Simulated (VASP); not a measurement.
# A VASP study of VO2 (PBEsol + U): structure first, properties next, part 3 of 14

What structure does VO2 take at this level, and what are its properties? The start is a cell from a database of measured crystal structures.

VASP 6.6.1, plane waves and PAW; the level of theory is named at each step.

So far, gap on the k-mesh (eV): step 2 (magnetic order: ferromagnetic) 1.48; step 3 (magnetic order: antiferromagnetic within the cell) 1.76.

The database entry behind the starting cell differs from later determinations by our own check (a about 0.6 % short), so it need not match the best structure at ambient conditions.

### Step 4. Magnetic order: antiferromagnetic, q = (0, 0, 1/2)

Level of this step: PBEsol, DFT+U (V d 5 eV), spin-polarised from an antiferromagnetic start; plane waves and PAW (V_sv, O) (VASP).

System of this step: VO2. Symmetry: P4_2/mnm, No. 136, tetragonal system. The conventional cell has a = 4.530 Å, b = 4.530 Å, c = 2.869 Å, α = 90.00°, β = 90.00°, γ = 90.00°. Nearest to V lie 6 O at 1.90 to 1.95 Å. O has 3 V at 1.90 to 1.95 Å nearest. Farther neighbours and most contacts between anions are not listed.

Next, a pattern with opposite moments, which needs a doubled cell; q is given in the reciprocal vectors of the primitive cell.

INCAR reads:

```
SYSTEM = VO2
PREC = Accurate
ENCUT = 520
EDIFF = 1E-06
NELM = 100
ISMEAR = 0
SIGMA = 0.05
LREAL = .FALSE.
ALGO = Normal
GGA = PS
NBANDS = 68
ISPIN = 2
MAGMOM = 2 -2 2 -2 0 0 0 0 0 0 0 0
LDAU = .TRUE.
LDAUTYPE = 2
LDAUL = 2 -1
LDAUU = 5 0
LDAUJ = 0 0
LDAUPRINT = 1
LASPH = .TRUE.
LMAXMIX = 4
LORBIT = 11
LWAVE = .FALSE.
LCHARG = .FALSE.
KPAR = 8
ISIF = 2
```

POSCAR reads:

```
VO2
1.0
    4.5300000000      0.0000000000      0.0000000000
    0.0000000000      4.5300000000      0.0000000000
    0.0000000000      0.0000000000      5.7380000000
V O
4 8
Direct
    0.0000000000      0.0000000000      0.0000000000
    0.0000000000      0.0000000000      0.5000000000
    0.5000000000      0.5000000000      0.2500000000
    0.5000000000      0.5000000000      0.7500000000
    0.3050000000      0.3050000000      0.0000000000
    0.3050000000      0.3050000000      0.5000000000
    0.1950000000      0.8050000000      0.2500000000
    0.1950000000      0.8050000000      0.7500000000
    0.6950000000      0.6950000000      0.0000000000
    0.6950000000      0.6950000000      0.5000000000
    0.8050000000      0.1950000000      0.2500000000
    0.8050000000      0.1950000000      0.7500000000
```

KPOINTS reads:

```
Automatic mesh
0
Gamma
5 5 4
0 0 0
```

PAW data sets: V_sv and O (PBE family, release 64).

The run is started by

```bash
> mpirun -np 8 vasp_std
```

Output:

```text
[banner, memory and clock lines left out]
running    8 mpi-ranks, on    1 nodes
 distrk:  each k-point on    1 cores,    8 groups
 distr:  one band on    1 cores,    1 groups

 POSCAR found type information on POSCAR V O
 POSCAR found :  2 types and      12 ions
 [... a notice as in an earlier step ...]

 [... a notice as in an earlier step ...]

 LDA part: xc-table for (Slater+PW92), standard interpolation
 POSCAR, INCAR and KPOINTS ok, starting setup
 FFT: planning ... GRIDC
 FFT: planning ... GRID_SOFT
 FFT: planning ... GRID
 WAVECAR not read
 entering main loop
       N       E                     dE             d eps       ncg     rms          rms(c)
DAV:   1     0.143097515760E+04    0.14310E+04   -0.55139E+04  4912   0.163E+03
DAV:   2     0.266454410859E+02   -0.14043E+04   -0.13156E+04  5076   0.522E+02
DAV:   3    -0.119715435682E+03   -0.14636E+03   -0.14324E+03  5324   0.175E+02
DAV:   4    -0.123209953418E+03   -0.34945E+01   -0.34605E+01  5980   0.270E+01
DAV:   5    -0.123257255971E+03   -0.47303E-01   -0.47210E-01  5620   0.333E+00    0.694E+01
DAV:   6    -0.925483667376E+02    0.30709E+02   -0.15901E+02  6340   0.823E+01    0.261E+01
DAV:   7    -0.928734424565E+02   -0.32508E+00   -0.47572E+01  5772   0.524E+01    0.284E+01
DAV:   8    -0.923360894890E+02    0.53735E+00   -0.45812E+00  5308   0.151E+01    0.127E+01
DAV:   9    -0.922626804887E+02    0.73409E-01   -0.13515E+00  5716   0.964E+00    0.324E+00
DAV:  10    -0.924303275516E+02   -0.16765E+00   -0.33027E-01  5028   0.403E+00    0.264E+00
DAV:  11    -0.924628000489E+02   -0.32472E-01   -0.42538E-02  5196   0.156E+00    0.650E-01
DAV:  12    -0.924640325398E+02   -0.12325E-02   -0.78518E-03  4968   0.587E-01    0.290E-01
DAV:  13    -0.924641614706E+02   -0.12893E-03   -0.61294E-04  5420   0.207E-01    0.141E-01
DAV:  14    -0.924643397817E+02   -0.17831E-03   -0.29344E-04  4972   0.155E-01    0.516E-02
DAV:  15    -0.924643710447E+02   -0.31263E-04   -0.53185E-05  5192   0.431E-02    0.256E-02
DAV:  16    -0.924643749834E+02   -0.39387E-05   -0.22746E-05  4860   0.223E-02    0.160E-02
DAV:  17    -0.924643754458E+02   -0.46235E-06   -0.13874E-06  3296   0.662E-03
   1 F= -.92464375E+02 E0= -.92464375E+02  d E =-.505403E-36  mag=     0.0000
```

Elapsed: 73 s, on 8 MPI ranks of AMD EPYC 7R43, shared host; peak memory 3 GiB.

OUTCAR, selected parts (step 4):

```text
  LATTYP: Found a simple tetragonal cell.
 ALAT       =     4.5300000000
 C/A-ratio  =     1.2666666667

 Found     18 irreducible k-points:

   k-points           NKPTS =     18   k-points in BZ     NKDIM =     18   number of bands    NBANDS=     68

   dimension x,y,z NGX =    36 NGY =   36 NGZ =   48
   dimension x,y,z NGXF=    72 NGYF=   72 NGZF=   96

   ENCUT  =  520.0 eV  38.22 Ry    6.18 a.u.   8.42  8.42 10.67*2*pi/ulx,y,z

   NELECT =     100.0000    total number of electrons

atom =   1  type =  1  l = 2

 onsite density matrix

spin component  1

  0.5143  0.0000  0.2716 -0.0000 -0.0000
  0.0000  0.2375  0.0000 -0.0971 -0.0000
  0.2716  0.0000  0.7648 -0.0000 -0.0000
 -0.0000 -0.0971 -0.0000  0.2375 -0.0000
 -0.0000 -0.0000 -0.0000 -0.0000  0.1392

spin component  2

  0.2433  0.0000 -0.1100 -0.0000  0.0000
  0.0000  0.2095  0.0000 -0.0982 -0.0000
 -0.1100  0.0000  0.1370  0.0000 -0.0000
 -0.0000 -0.0982  0.0000  0.2095  0.0000
  0.0000 -0.0000 -0.0000  0.0000  0.1085

 occupancies and eigenvectors

  o =  0.0680  v =  0.0000  0.0000  0.0000  0.0000  0.0000 -0.5316  0.0000 -0.8470 -0.0000 -0.0000      0.0000  0.0000  0.0000  0.0000  0.0000  0.0000  0.0000  0.0000  0.0000  0.0000
  o =  0.1085  v =  0.0000  0.0000  0.0000  0.0000  0.0000 -0.0000 -0.0000 -0.0000 -0.0000  1.0000      0.0000  0.0000  0.0000  0.0000  0.0000  0.0000  0.0000  0.0000  0.0000  0.0000
  o =  0.1113  v =  0.0000  0.0000  0.0000  0.0000  0.0000  0.0000 -0.7071  0.0000 -0.7071 -0.0000      0.0000  0.0000  0.0000  0.0000  0.0000  0.0000  0.0000  0.0000  0.0000  0.0000
  o =  0.1392  v =  0.0000 -0.0000 -0.0000  0.0000 -1.0000  0.0000  0.0000  0.0000  0.0000  0.0000      0.0000  0.0000  0.0000  0.0000  0.0000  0.0000  0.0000  0.0000  0.0000  0.0000
  o =  0.1404  v =  0.0000 -0.7071 -0.0000 -0.7071  0.0000  0.0000  0.0000  0.0000  0.0000  0.0000      0.0000  0.0000  0.0000  0.0000  0.0000  0.0000  0.0000  0.0000  0.0000  0.0000
  o =  0.3076  v =  0.0000  0.0000  0.0000  0.0000  0.0000  0.0000  0.7071  0.0000 -0.7071  0.0000      0.0000  0.0000  0.0000  0.0000  0.0000  0.0000  0.0000  0.0000  0.0000  0.0000
  o =  0.3123  v =  0.0000  0.0000  0.0000  0.0000  0.0000 -0.8470  0.0000  0.5316  0.0000 -0.0000      0.0000  0.0000  0.0000  0.0000  0.0000  0.0000  0.0000  0.0000  0.0000  0.0000
  o =  0.3345  v =  0.0000  0.7071 -0.0000 -0.7071 -0.0000  0.0000  0.0000  0.0000  0.0000  0.0000      0.0000  0.0000  0.0000  0.0000  0.0000  0.0000  0.0000  0.0000  0.0000  0.0000
  o =  0.3405  v = -0.8422 -0.0000  0.5391 -0.0000 -0.0000  0.0000  0.0000  0.0000  0.0000  0.0000      0.0000  0.0000  0.0000  0.0000  0.0000  0.0000  0.0000  0.0000  0.0000  0.0000
  o =  0.9386  v = -0.5391  0.0000 -0.8422  0.0000  0.0000  0.0000  0.0000  0.0000  0.0000  0.0000      0.0000  0.0000  0.0000  0.0000  0.0000  0.0000  0.0000  0.0000  0.0000  0.0000

atom =   2  type =  1  l = 2

 onsite density matrix

spin component  1

  0.2433  0.0000 -0.1100  0.0000 -0.0000
  0.0000  0.2095 -0.0000 -0.0982 -0.0000
 -0.1100 -0.0000  0.1370  0.0000 -0.0000
  0.0000 -0.0982  0.0000  0.2095  0.0000
 -0.0000 -0.0000 -0.0000  0.0000  0.1085

spin component  2

  0.5143  0.0000  0.2716 -0.0000 -0.0000
  0.0000  0.2375 -0.0000 -0.0971 -0.0000
  0.2716 -0.0000  0.7648 -0.0000 -0.0000
 -0.0000 -0.0971 -0.0000  0.2375 -0.0000
 -0.0000 -0.0000 -0.0000 -0.0000  0.1392

 occupancies and eigenvectors

  o =  0.0680  v = -0.5316  0.0000 -0.8470  0.0000 -0.0000  0.0000  0.0000  0.0000  0.0000  0.0000      0.0000  0.0000  0.0000  0.0000  0.0000  0.0000  0.0000  0.0000  0.0000  0.0000
  o =  0.1085  v = -0.0000  0.0000 -0.0000  0.0000  1.0000  0.0000  0.0000  0.0000  0.0000  0.0000      0.0000  0.0000  0.0000  0.0000  0.0000  0.0000  0.0000  0.0000  0.0000  0.0000
  o =  0.1113  v =  0.0000  0.7071  0.0000  0.7071 -0.0000  0.0000  0.0000  0.0000  0.0000  0.0000      0.0000  0.0000  0.0000  0.0000  0.0000  0.0000  0.0000  0.0000  0.0000  0.0000
  o =  0.1392  v =  0.0000  0.0000  0.0000  0.0000  0.0000  0.0000  0.0000 -0.0000  0.0000 -1.0000      0.0000  0.0000  0.0000  0.0000  0.0000  0.0000  0.0000  0.0000  0.0000  0.0000
  o =  0.1404  v =  0.0000  0.0000  0.0000  0.0000  0.0000  0.0000 -0.7071 -0.0000 -0.7071 -0.0000      0.0000  0.0000  0.0000  0.0000  0.0000  0.0000  0.0000  0.0000  0.0000  0.0000
  o =  0.3076  v = -0.0000 -0.7071  0.0000  0.7071  0.0000  0.0000  0.0000  0.0000  0.0000  0.0000      0.0000  0.0000  0.0000  0.0000  0.0000  0.0000  0.0000  0.0000  0.0000  0.0000
  o =  0.3123  v = -0.8470  0.0000  0.5316 -0.0000 -0.0000  0.0000  0.0000  0.0000  0.0000  0.0000      0.0000  0.0000  0.0000  0.0000  0.0000  0.0000  0.0000  0.0000  0.0000  0.0000
  o =  0.3345  v =  0.0000  0.0000  0.0000  0.0000  0.0000 -0.0000  0.7071 -0.0000 -0.7071  0.0000      0.0000  0.0000  0.0000  0.0000  0.0000  0.0000  0.0000  0.0000  0.0000  0.0000
  o =  0.3405  v =  0.0000  0.0000  0.0000  0.0000  0.0000 -0.8422 -0.0000  0.5391 -0.0000 -0.0000      0.0000  0.0000  0.0000  0.0000  0.0000  0.0000  0.0000  0.0000  0.0000  0.0000
  o =  0.9386  v =  0.0000  0.0000  0.0000  0.0000  0.0000 -0.5391  0.0000 -0.8422  0.0000  0.0000      0.0000  0.0000  0.0000  0.0000  0.0000  0.0000  0.0000  0.0000  0.0000  0.0000

atom =   3  type =  1  l = 2

 onsite density matrix

spin component  1

  0.5143 -0.0000 -0.2716  0.0000  0.0000
[...]
o =  0.3076  v =  0.0000 -0.7071  0.0000 -0.7071 -0.0000  0.0000  0.0000  0.0000  0.0000  0.0000      0.0000  0.0000  0.0000  0.0000  0.0000  0.0000  0.0000  0.0000  0.0000  0.0000
  o =  0.3123  v = -0.8470 -0.0000 -0.5316 -0.0000 -0.0000  0.0000  0.0000  0.0000  0.0000  0.0000      0.0000  0.0000  0.0000  0.0000  0.0000  0.0000  0.0000  0.0000  0.0000  0.0000
  o =  0.3345  v =  0.0000  0.0000  0.0000  0.0000  0.0000  0.0000 -0.7071 -0.0000 -0.7071  0.0000      0.0000  0.0000  0.0000  0.0000  0.0000  0.0000  0.0000  0.0000  0.0000  0.0000
  o =  0.3405  v =  0.0000  0.0000  0.0000  0.0000  0.0000  0.8422  0.0000  0.5391 -0.0000  0.0000      0.0000  0.0000  0.0000  0.0000  0.0000  0.0000  0.0000  0.0000  0.0000  0.0000
  o =  0.9386  v =  0.0000  0.0000  0.0000  0.0000  0.0000 -0.5391  0.0000  0.8422 -0.0000  0.0000      0.0000  0.0000  0.0000  0.0000  0.0000  0.0000  0.0000  0.0000  0.0000  0.0000

 E-fermi :   5.5987

 spin component 1
 k-point     1 :       0.0000    0.0000    0.0000
  band No.  band energies     occupation
    ...
     46       4.0565      1.00000
     47       4.3872      1.00000
     48       4.6143      1.00000
     49       4.6143      1.00000
     50       5.1060      1.00000
     51       7.3503      0.00000
     52       7.4176      0.00000
     53       7.4176      0.00000
     54       7.9603      0.00000
     55       8.1378      0.00000
    ...

 k-point     2 :       0.2000    0.0000    0.0000
  band No.  band energies     occupation
    ...
     46       3.9466      1.00000
     47       4.1359      1.00000
     48       4.2758      1.00000
     49       4.5672      1.00000
     50       4.9610      1.00000
     51       7.3512      0.00000
     52       7.4737      0.00000
     53       7.5938      0.00000
     54       7.7785      0.00000
     55       8.0920      0.00000
    ...

 k-point     3 :       0.4000    0.0000    0.0000
  band No.  band energies     occupation
    ...
     46       3.8305      1.00000
     47       3.9714      1.00000
     48       4.2242      1.00000
     49       4.5287      1.00000
     50       4.6079      1.00000
     51       6.9657      0.00000
     52       6.9871      0.00000
     53       7.8897      0.00000
     54       7.9600      0.00000
     55       8.3576      0.00000
    ...

 k-point     4 :       0.2000    0.2000    0.0000
  band No.  band energies     occupation
    ...
     46       3.9295      1.00000
     47       4.0177      1.00000
     48       4.0920      1.00000
     49       4.4557      1.00000
     50       4.8343      1.00000
     51       7.1344      0.00000
     52       7.5451      0.00000
     53       7.7209      0.00000
     54       7.7721      0.00000
     55       8.2597      0.00000
    ...

  Total        3.5150172      3.5150172     16.3003318     -0.0000000      0.0000000      0.0000000
  in kB       47.8278753     47.8278753    221.7941466     -0.0000000      0.0000000      0.0000000
  external PRESSURE =     105.8166324 kB  Pullay stress =       0.0000000 kB

  energy-cutoff  :      520.00
  volume of cell :      117.75
      direct lattice vectors                 reciprocal lattice vectors
     4.530000000  0.000000000  0.000000000     0.220750552  0.000000000  0.000000000
     0.000000000  4.530000000  0.000000000     0.000000000  0.220750552  0.000000000
     0.000000000  0.000000000  5.738000000     0.000000000  0.000000000  0.174276751

 POSITION                                       TOTAL-FORCE (eV/Angst)
 -----------------------------------------------------------------------------------
      0.00000      0.00000      0.00000        -0.000000      0.000000      0.018757
      0.00000      0.00000      2.86900        -0.000000     -0.000000      0.018757
      2.26500      2.26500      1.43450        -0.000000     -0.000000     -0.018757
      2.26500      2.26500      4.30350        -0.000000     -0.000000     -0.018757
      1.38165      1.38165      0.00000        -0.745270     -0.745270      0.011325
      1.38165      1.38165      2.86900        -0.745270     -0.745270      0.011325
      0.88335      3.64665      1.43450         0.745270     -0.745270     -0.011325
      0.88335      3.64665      4.30350         0.745270     -0.745270     -0.011325
      3.14835      3.14835      0.00000         0.745270      0.745270      0.011325
      3.14835      3.14835      2.86900         0.745270      0.745270      0.011325
      3.64665      0.88335      1.43450        -0.745270      0.745270     -0.011325
      3.64665      0.88335      4.30350        -0.745270      0.745270     -0.011325
 -----------------------------------------------------------------------------------
    total drift:                                0.000000      0.000000      0.000000

  FREE ENERGIE OF THE ION-ELECTRON SYSTEM (eV)
  ---------------------------------------------------
  free  energy   TOTEN  =       -92.4643754458 eV

  energy  without entropy=      -92.4643754458  energy(sigma->0) =      -92.46437545

 total charge
# of ion       s       p       d       tot
------------------------------------------
    1        2.309   6.376   2.767  11.452
    2        2.309   6.376   2.767  11.452
    3        2.309   6.376   2.767  11.452
    4        2.309   6.376   2.767  11.452
    5        1.565   3.510   0.000   5.074
    6        1.565   3.510   0.000   5.074
    7        1.565   3.510   0.000   5.074
    8        1.565   3.510   0.000   5.074
    9        1.565   3.510   0.000   5.074
   10        1.565   3.510   0.000   5.074
   11        1.565   3.510   0.000   5.074
   12        1.565   3.510   0.000   5.074
--------------------------------------------------
tot         21.751  53.582  11.068  86.401

 magnetization (x)
# of ion       s       p       d       tot
------------------------------------------
    1        0.006   0.009   0.983   0.997
    2       -0.006  -0.009  -0.983  -0.997
    3        0.006   0.009   0.983   0.997
    4       -0.006  -0.009  -0.983  -0.997
    5       -0.001  -0.014   0.000  -0.015
    6        0.001   0.014   0.000   0.015
    7       -0.001  -0.014   0.000  -0.015
    8        0.001   0.014   0.000   0.015
    9       -0.001  -0.014   0.000  -0.015
   10        0.001   0.014   0.000   0.015
   11       -0.001  -0.014   0.000  -0.015
   12        0.001   0.014   0.000   0.015
--------------------------------------------------
tot          0.000   0.000   0.000   0.000

[... 2 parts as in an earlier step ...]

[... 6 further parts left out ...]
```

At this level the cell is under a pressure of 10.6 GPa, so at these settings it is away from equilibrium.

Numbers from this step:

| Quantity | Value |
| --- | --- |
| electronic steps | 17 |
| electrons | 100 |
| bands | 68 |
| irreducible k points | 18 |
| symmetry operations | 8 |
| free energy (TOTEN) | -92.4644 eV |
| Fermi energy | 5.599 eV |
| pressure | 10.58 GPa |
| valence top at k | 0.2, 0.2, 0.5 |
| conduction bottom at k | 0.4, 0.2, 0 |
| least direct gap at k | 0.2, 0.2, 0.5 |
| gap on the k-mesh | 1.791 eV |
| least direct gap on the k-mesh | 1.890 eV |

Spin moment in the PAW sphere by atom:

| atom | spin moment in the PAW sphere (μB) |
| --- | --- |
| V1 | 0.997 |
| V2 | -0.997 |
| V3 | 0.997 |
| V4 | -0.997 |
| O5 | -0.015 |
| O6 | 0.015 |
| O7 | -0.015 |
| O8 | 0.015 |
| O9 | -0.015 |
| O10 | 0.015 |
| O11 | -0.015 |
| O12 | 0.015 |

Force by atom:

| atom | x (eV/Å) | y (eV/Å) | z (eV/Å) | size |
| --- | --- | --- | --- | --- |
| V1 | 0.00 | 0.00 | 0.02 | 0.02 |
| V2 | 0.00 | 0.00 | 0.02 | 0.02 |
| V3 | 0.00 | 0.00 | -0.02 | 0.02 |
| V4 | 0.00 | 0.00 | -0.02 | 0.02 |
| O5 | -0.75 | -0.75 | 0.01 | 1.05 |
| O6 | -0.75 | -0.75 | 0.01 | 1.05 |
| O7 | 0.75 | -0.75 | -0.01 | 1.05 |
| O8 | 0.75 | -0.75 | -0.01 | 1.05 |
| O9 | 0.75 | 0.75 | 0.01 | 1.05 |
| O10 | 0.75 | 0.75 | 0.01 | 1.05 |
| O11 | -0.75 | 0.75 | -0.01 | 1.05 |
| O12 | -0.75 | 0.75 | -0.01 | 1.05 |

The energy lies +2.6 meV an atom from the first pattern. The run ends antiferromagnetic with a largest moment of 1.00 μB, and the mesh shows a gap of 1.79 eV.

(Continued in part 4 of 14.)

[Lines on the potential files, build, host, timing and source positions are cut from VASP's logs without a mark.]

[Logs are printed without paths, hosts, clocks, repeated set-up lines and the standing remarks that a program may print on its own settings, such as how far it seeks lower states.]

[Hosts, paths, dates, database ids (printed as entryN), source tags and the programs' standing remarks are cut or masked in the printed files.]

[A measured line is paired with the nearest computed mode of its activity, which favours agreement.]

[In band tables of VASP the shares of atoms and orbitals are scaled to a sum of 1 inside the atoms' spheres.]
